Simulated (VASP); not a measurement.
# In, equation of state: which settings are enough?

In, I4/mmm (no. 139), 1 atom in the cell. PBE; PAW potentials In_d (PBE set). VASP 6.6.1.

Wanted: equilibrium volume within 0.2 %; bulk modulus within 1 %.

What the run is for: equation of state; Accuracy asked: standard.

The series start from Plane-wave cutoff (eV): 310; Smearing width (eV): 0.1; k-point mesh: 16 × 16 × 16; Volumes: 5 from 0.92 to 1.08; Precision mode (PREC): Accurate; Electronic threshold (eV): 1e-6; Aspherical gradient terms in the spheres (LASPH): yes; Start of each volume: each volume from scratch. Each series keeps the choices made before it, and each single choice may use up half of a tolerance. Times cover all steps of a run.

## Plane-wave cutoff (eV)

| Plane-wave cutoff (eV) | Equilibrium volume (Å³/atom) | Bulk modulus (GPa) | Time (s) |
|---|---|---|---|
| 190 | 27.24 | 62.04 | 19 |
| 240 | 27.47 | 36.4 | 33 |
| 280 | 27.46 | 36.18 | 35 |
| 310 | 27.46 | 36.3 | 41 |
| 360 | 27.46 | 36.22 | 42 |
| 420 | 27.46 | 36.27 | 45 |
| 500 | 27.46 | 36.34 | 74 |
| 620 (reference) | 27.46 | 36.36 | 107 |

Chosen: 240, the loosest value from which every tighter one stays within half of the tolerance.

## Smearing width (eV)

| Smearing width (eV) | Equilibrium volume (Å³/atom) | Bulk modulus (GPa) | Time (s) |
|---|---|---|---|
| 0.4 | 27.49 | 35.03 | 34 |
| 0.3 | 27.49 | 34.99 | 32 |
| 0.2 | 27.49 | 35.12 | 33 |
| 0.15 | 27.48 | 35.6 | 32 |
| 0.1 | 27.47 | 36.4 | 33 |
| 0.05 (reference) | 27.46 | 36.68 | 33 |

Chosen: 0.05; the next looser run is off by more than half of the tolerance, so convergence isn't shown beyond this value.

These runs use the 16 × 16 × 16 mesh.

## k-point mesh

| k-point mesh | Equilibrium volume (Å³/atom) | Bulk modulus (GPa) | Time (s) |
|---|---|---|---|
| 5 × 5 × 5 | no result | no result | 9.2 |
| 7 × 7 × 7 | 27.28 | 35.58 | 12 |
| 8 × 8 × 8 | 27.45 | 31.37 | 12 |
| 10 × 10 × 10 | 27.44 | 37.61 | 15 |
| 13 × 13 × 13 | 27.55 | 35.03 | 22 |
| 16 × 16 × 16 | 27.46 | 36.68 | 33 |
| 19 × 19 × 19 (reference) | 27.58 | 34.36 | 48 |

Chosen: 19 × 19 × 19; the next looser run is off by more than half of the tolerance, so convergence isn't shown beyond this value.

## Volumes

| Volumes | Equilibrium volume (Å³/atom) | Bulk modulus (GPa) | Time (s) |
|---|---|---|---|
| 5 from 0.88 to 1.12 | 27.57 | 35.1 | 43 |
| 5 from 0.92 to 1.08 | 27.58 | 34.36 | 48 |
| 7 from 0.91 to 1.09 (reference) | 27.57 | 34.7 | 66 |

Chosen: 7 from 0.91 to 1.09; the one before it in the list is off by more than half of the tolerance.

## Precision mode (PREC)

| Precision mode (PREC) | Equilibrium volume (Å³/atom) | Bulk modulus (GPa) | Time (s) |
|---|---|---|---|
| SingleN | 28.01 | 44.22 | 32 |
| Normal | 27.59 | 36.82 | 34 |
| Accurate (reference) | 27.57 | 34.7 | 66 |

Chosen: Accurate; the one before it in the list is off by more than half of the tolerance.

## Electronic threshold (eV)

| Electronic threshold (eV) | Equilibrium volume (Å³/atom) | Bulk modulus (GPa) | Time (s) |
|---|---|---|---|
| 0.001 | 27.57 | 34.7 | 53 |
| 0.0001 | 27.57 | 34.7 | 58 |
| 1e-5 | 27.57 | 34.7 | 59 |
| 1e-6 | 27.57 | 34.7 | 66 |
| 1e-7 (reference) | 27.57 | 34.7 | 71 |

Chosen: 0.001.

## Aspherical gradient terms in the spheres (LASPH)

| Aspherical gradient terms in the spheres (LASPH) | Equilibrium volume (Å³/atom) | Bulk modulus (GPa) | Time (s) |
|---|---|---|---|
| no | 27.57 | 34.7 | 49 |
| yes (reference) | 27.57 | 34.7 | 53 |

Chosen: no.

## Start of each volume

| Start of each volume | Equilibrium volume (Å³/atom) | Bulk modulus (GPa) | Time (s) |
|---|---|---|---|
| each volume from scratch | 27.57 | 34.7 | 49 |
| orbitals of the volume before (WAVECAR) | 27.57 | 34.61 | 33 |

Chosen: orbitals of the volume before (WAVECAR), the fastest of those that stay within half of the tolerance.

## All choices together

| Input | Equilibrium volume (Å³/atom) | Bulk modulus (GPa) | Time (s) |
|---|---|---|---|
| the program's defaults (naive) | 27.29 | 37.09 | 4.1 |
| chosen settings | 27.57 | 34.61 | 33 |
| reference settings throughout | 27.56 | 34.55 | 272 |

The chosen settings stay within the tolerance of the reference run, but the reference itself isn't shown to be converged in: Smearing width (eV), k-point mesh.

## The input

INCAR:
```
SYSTEM = In
  ALGO = Normal
  EDIFF = 0.001
  ENCUT = 240
  GGA = PE
  GGA_COMPAT = .False.
  ISIF = 2
  ISMEAR = 1
  KPAR = 4
  LASPH = .False.
  LCHARG = .False.
  LREAL = .False.
  LWAVE = .True.
  NELM = 120
  NSW = 0
  PREC = Accurate
  SIGMA = 0.05
```

KPOINTS:
```
Automatic mesh
0
Gamma
  19 19 19
  0 0 0
```

POSCAR.step1:
```
In
1.0
   -1.5751651305      1.5751651305      2.3971442004
    1.5751651305     -1.5751651305      2.3971442004
    1.5751651305      1.5751651305     -2.3971442004
In
1
Direct
    0.0000000000      0.0000000000      0.0000000000
```

POSCAR.step2:
```
In
1.0
   -1.5922878321      1.5922878321      2.4232021571
    1.5922878321     -1.5922878321      2.4232021571
    1.5922878321      1.5922878321     -2.4232021571
In
1
Direct
    0.0000000000      0.0000000000      0.0000000000
```

POSCAR.step3:
```
In
1.0
   -1.6090499885      1.6090499885      2.4487114229
    1.6090499885     -1.6090499885      2.4487114229
    1.6090499885      1.6090499885     -2.4487114229
In
1
Direct
    0.0000000000      0.0000000000      0.0000000000
```

POSCAR.step4:
```
In
1.0
   -1.6254700000      1.6254700000      2.4737000000
    1.6254700000     -1.6254700000      2.4737000000
    1.6254700000      1.6254700000     -2.4737000000
In
1
Direct
    0.0000000000      0.0000000000      0.0000000000
```

POSCAR.step5:
```
In
1.0
   -1.6415648091      1.6415648091      2.4981936721
    1.6415648091     -1.6415648091      2.4981936721
    1.6415648091      1.6415648091     -2.4981936721
In
1
Direct
    0.0000000000      0.0000000000      0.0000000000
```

POSCAR.step6:
```
In
1.0
   -1.6573500545      1.6573500545      2.5222162388
    1.6573500545     -1.6573500545      2.5222162388
    1.6573500545      1.6573500545     -2.5222162388
In
1
Direct
    0.0000000000      0.0000000000      0.0000000000
```

POSCAR.step7:
```
In
1.0
   -1.6728402051      1.6728402051      2.5457897196
    1.6728402051     -1.6728402051      2.5457897196
    1.6728402051      1.6728402051     -2.5457897196
In
1
Direct
    0.0000000000      0.0000000000      0.0000000000
```

Commands (each step's output is kept before the next begins):
```
cat potpaw_PBE.64/In_d/POTCAR > POTCAR
cp POSCAR.step1 POSCAR
mpirun -np 4 vasp_std > vasp.out
cp POSCAR.step2 POSCAR
mpirun -np 4 vasp_std > vasp.out
cp POSCAR.step3 POSCAR
mpirun -np 4 vasp_std > vasp.out
cp POSCAR.step4 POSCAR
mpirun -np 4 vasp_std > vasp.out
cp POSCAR.step5 POSCAR
mpirun -np 4 vasp_std > vasp.out
cp POSCAR.step6 POSCAR
mpirun -np 4 vasp_std > vasp.out
cp POSCAR.step7 POSCAR
mpirun -np 4 vasp_std > vasp.out
```

Limits: Every volume keeps the cell's shape and the atoms' fractional positions, so the modulus is that of a clamped cell, stiffer than the relaxed one, above all in layered crystals.

The chosen input took VASP 6.6.1 33 s on 4 cores (Intel Xeon Platinum 8259CL @ 2.50GHz (Skylake/Cascade Lake)), a shared host.

## An input that fails: cutoff far too low

It runs to its end, but against the unchanged starting input it is off by 3.9 % in the equilibrium volume, 104 % in the bulk modulus.

Changes against the starting input:
```
(all steps)
- PREC = Accurate
- NELM = 120
- ENCUT = 310
+ PREC = Low
+ NELM = 53
+ ENCUT = 140
```
